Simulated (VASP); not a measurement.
# AsRu (Pnma) in VASP: notebook, part 2 of 2

VASP 6.6.1.

## 3. Single point, PBEsol (volume scaled by 0.97, then relaxed in part)

Input file INCAR:

```
SYSTEM = AsRu
ALGO = Normal ; EDIFF = 1E-6
ENCUT = 520 ; GGA = PS
ISIF = 2 ; ISMEAR = 0
LASPH = .True. ; LCHARG = .False.
LREAL = .False. ; LWAVE = .False.
NBANDS = 48 ; NELM = 100
PREC = Accurate ; SIGMA = 0.1
```

Input file KPOINTS:

```
k-points
0
Gamma
  6 10 6
  0 0 0
```

Input file POSCAR:

```
AsRu
1.0
    5.6696884894      0.0000000000      0.0000000000
    0.0000000000      3.2220480620      0.0000000000
    0.0000000000      0.0000000000      6.3207699069
As Ru
4 4
Direct
    0.6947029056      0.2500000000      0.0652835286
    0.3052970944      0.7500000000      0.9347164714
    0.1947029056      0.2500000000      0.4347164714
    0.8052970944      0.7500000000      0.5652835286
    0.5026056545      0.2500000000      0.7022771368
    0.4973943455      0.7500000000      0.2977228632
    1.0026056545      0.2500000000      0.7977228632
   -0.0026056545      0.7500000000      0.2022771368
```

Potentials or basis: VASP PAW PBE potentials, release 64 (As, Ru_pv).

Started as:

```
> cat potpaw_PBE.64/As/POTCAR potpaw_PBE.64/Ru_pv/POTCAR > POTCAR
> mpirun -np 1 vasp_std > vasp.out
```

OUTCAR:

```text
SYSTEM = AsRu
   EDIFF = 1E-6
   ENCUT = 520
   GGA = PS
   ISIF = 2
   ISMEAR = 0
   LASPH = .True.
   LREAL = .False.
   NELM = 100
   PREC = Accurate

 ion  position               nearest neighbor table
   1  0.695  0.250  0.065-   7 2.43   6 2.45   6 2.45   8 2.51   8 2.51   5 2.54   2 2.85   2 2.85

   2  0.305  0.750  0.935-   8 2.43   5 2.45   5 2.45   7 2.51   7 2.51   6 2.54   1 2.85   1 2.85

   3  0.195  0.250  0.435-   5 2.43   8 2.45   8 2.45   6 2.51   6 2.51   7 2.54   4 2.85   4 2.85

   4  0.805  0.750  0.565-   6 2.43   7 2.45   7 2.45   5 2.51   5 2.51   8 2.54   3 2.85   3 2.85

[... 1448 lines left out ...]
  in kB       69.6039042     69.5833055     69.9913154      0.0000000      0.0000000      0.0000000
  external PRESSURE =      69.7261751 kB  Pullay stress =       0.0000000 kB

 VOLUME and BASIS-vectors are now :
 -----------------------------------------------------------------------------
  energy-cutoff  :      520.00
  volume of cell :      115.47
      direct lattice vectors                 reciprocal lattice vectors
     5.669688489  0.000000000  0.000000000     0.176376533  0.000000000  0.000000000
     0.000000000  3.222048062  0.000000000     0.000000000  0.310361603  0.000000000
     0.000000000  0.000000000  6.320769907     0.000000000  0.000000000  0.158208575

 POSITION                                       TOTAL-FORCE (eV/Angst)
 -----------------------------------------------------------------------------------
      3.93875      0.80551      0.41264         0.007129     -0.000000     -0.004415
      1.73094      2.41654      5.90813        -0.007129     -0.000000      0.004415
      1.10390      0.80551      2.74774         0.007129     -0.000000      0.004415
      4.56578      2.41654      3.57303        -0.007129     -0.000000     -0.004415
      2.84962      0.80551      4.43893         0.007130      0.000000     -0.016181
      2.82007      2.41654      1.88184        -0.007130      0.000000      0.016181
      0.01477      0.80551      5.04222         0.007130      0.000000      0.016181
      5.65492      2.41654      1.27855        -0.007130     -0.000000     -0.016181
 -----------------------------------------------------------------------------------
    total drift:                                0.000000     -0.000000      0.000000

  FREE ENERGIE OF THE ION-ELECTRON SYSTEM (eV)
  ---------------------------------------------------
  free  energy   TOTEN  =       -63.2453644718 eV

  energy  without entropy=      -63.2189352339  energy(sigma->0) =      -63.23214985
```

Run time: 3.2 min. Hardware: 1 thread of Intel Xeon 6975P-C (Granite Rapids), shared host; peak memory 0.48 GiB.

What came out:

| Item | Value |
| --- | --- |
| Free energy | -63.2454 eV |
| Pressure | 7.0 GPa |
| Largest force | 0.018 eV/Å |
| Band gap on the k mesh | zero (band 38 reaches 10.80 eV, above the bottom of band 39 at 10.28 eV) |

Forces in eV/Å, atoms in the order of the input:
```
As   0.007  0.000 -0.004
As  -0.007  0.000  0.004
As   0.007  0.000  0.004
As  -0.007  0.000 -0.004
Ru   0.007  0.000 -0.016
Ru  -0.007  0.000  0.016
Ru   0.007  0.000  0.016
Ru  -0.007  0.000 -0.016
```

Caveat: the cell differs from its parent crystal (volume scaled by 0.97, then relaxed in part); the PAW data sets were made with another functional, which shifts forces and pressure a little.

## 4. Single point, PBEsol

This run uses another cell than the first one, of 14.88 Å³/atom, 0.971 times its volume.

Input file INCAR:

```
PREC = Accurate ; ENCUT = 520
EDIFF = 1E-7 ; ISMEAR = 0
SIGMA = 0.1 ; LREAL = F
LASPH = T ; NELM = 60
ALGO = Normal ; ISIF = 2
LWAVE = F ; LCHARG = T
GGA = PS ; LELF = T
LVHAR = T ; NBANDS = 48
```

Input file KPOINTS:

```
regular mesh
0
Gamma
  6 10 6
```

Input file POSCAR:

```
AsRu
1.0
    5.6951988397      0.0000000000      0.0000000000
    0.0000000000      3.2908850124      0.0000000000
    0.0000000000      0.0000000000      6.3513765319
As Ru
4 4
Direct
    0.6957677287      0.2500000000      0.0675259111
    0.3042322713      0.7500000000      0.9324740889
    0.1957677287      0.2500000000      0.4324740889
    0.8042322713      0.7500000000      0.5675259111
    0.5016885982      0.2500000000      0.7028389585
    0.4983114018      0.7500000000      0.2971610415
    1.0016885982      0.2500000000      0.7971610415
   -0.0016885982      0.7500000000      0.2028389585
```

Potentials or basis: VASP PAW PBE potentials, release 64 (As, Ru_pv).

Started as:

```
> cat potpaw_PBE.64/As/POTCAR potpaw_PBE.64/Ru_pv/POTCAR > POTCAR
> mpirun -np 1 vasp_std > vasp.out
```

OUTCAR:

```text
PREC = Accurate
   ENCUT = 520
   EDIFF = 1E-7
   ISMEAR = 0
   LREAL = F
   LASPH = T
   NELM = 60
   ISIF = 2
   GGA = PS

 ion  position               nearest neighbor table
   1  0.696  0.250  0.068-   7 2.45   6 2.47   6 2.47   8 2.53   8 2.53   5 2.57   2 2.90   2 2.90

   2  0.304  0.750  0.932-   8 2.45   5 2.47   5 2.47   7 2.53   7 2.53   6 2.57   1 2.90   1 2.90

   3  0.196  0.250  0.432-   5 2.45   8 2.47   8 2.47   6 2.53   6 2.53   7 2.57   4 2.90   4 2.90

   4  0.804  0.750  0.568-   6 2.45   7 2.47   7 2.47   5 2.53   5 2.53   8 2.57   3 2.90   3 2.90

[... 1447 lines left out ...]
  Total        0.3446663      0.3308694      0.3349985      0.0000000      0.0000000      0.0000000
  in kB        4.6389522      4.4532565      4.5088308      0.0000000      0.0000000      0.0000000
  external PRESSURE =       4.5336798 kB  Pullay stress =       0.0000000 kB

 VOLUME and BASIS-vectors are now :
 -----------------------------------------------------------------------------
  energy-cutoff  :      520.00
  volume of cell :      119.04
      direct lattice vectors                 reciprocal lattice vectors
     5.695198840  0.000000000  0.000000000     0.175586495  0.000000000  0.000000000
     0.000000000  3.290885012  0.000000000     0.000000000  0.303869627  0.000000000
     0.000000000  0.000000000  6.351376532     0.000000000  0.000000000  0.157446184

 POSITION                                       TOTAL-FORCE (eV/Angst)
 -----------------------------------------------------------------------------------
      3.96254      0.82272      0.42888        -0.003836      0.000000     -0.003042
      1.73266      2.46816      5.92249         0.003836      0.000000      0.003042
      1.11494      0.82272      2.74681        -0.003836      0.000000      0.003042
      4.58026      2.46816      3.60457         0.003836      0.000000     -0.003042
      2.85722      0.82272      4.46399         0.003517      0.000000     -0.008439
      2.83798      2.46816      1.88738        -0.003517     -0.000000      0.008439
      0.00962      0.82272      5.06307         0.003517      0.000000      0.008439
      5.68558      2.46816      1.28831        -0.003517     -0.000000     -0.008439
 -----------------------------------------------------------------------------------
    total drift:                                0.000000      0.000000     -0.000000

  FREE ENERGIE OF THE ION-ELECTRON SYSTEM (eV)
  ---------------------------------------------------
  free  energy   TOTEN  =       -63.3267486347 eV

  energy  without entropy=      -63.2957027733  energy(sigma->0) =      -63.31122570
```

It took 3.4 min on 1 thread of Intel Xeon 6975P-C (Granite Rapids), shared host; peak memory 0.5 GiB.

What came out:

- Free energy: -63.3267 eV
- Pressure: 0.5 GPa
- Largest force: 0.009 eV/Å
- Band gap on the k mesh: zero (band 38 reaches 10.21 eV, above the bottom of band 39 at 9.81 eV)

Forces in eV/Å, atoms in the order of the input:
```
As  -0.004  0.000 -0.003
As   0.004  0.000  0.003
As  -0.004  0.000  0.003
As   0.004  0.000 -0.003
Ru   0.004  0.000 -0.008
Ru  -0.004  0.000  0.008
Ru   0.004  0.000  0.008
Ru  -0.004  0.000 -0.008
```

Caveat: the PAW data sets were made with another functional, which shifts forces and pressure a little.

## 5. The runs side by side

```tsv
cell	gap on the mesh (eV)	pressure (GPa)	largest force (eV/Å)
a = 5.712, b = 3.372, c = 6.366 Å, 8 atoms	none	-4.9	0.01
a = 5.670, b = 3.222, c = 6.321 Å, 8 atoms	none	7.0	0.02
a = 5.695, b = 3.291, c = 6.351 Å, 8 atoms	none	0.5	0.01
```

Alike in all rows: task single point; level PBEsol; potentials or basis VASP PAW PBE potentials, release 64 (As, Ru_pv); no spin polarisation; k mesh 6 × 10 × 6; cutoff (eV) 520; smearing gaussian 0.1 eV.

Caveats: the PAW data sets were made with another functional, which shifts forces and pressure a little.

Total energies depend on the potentials used, so only differences within one code and one set of settings carry meaning.
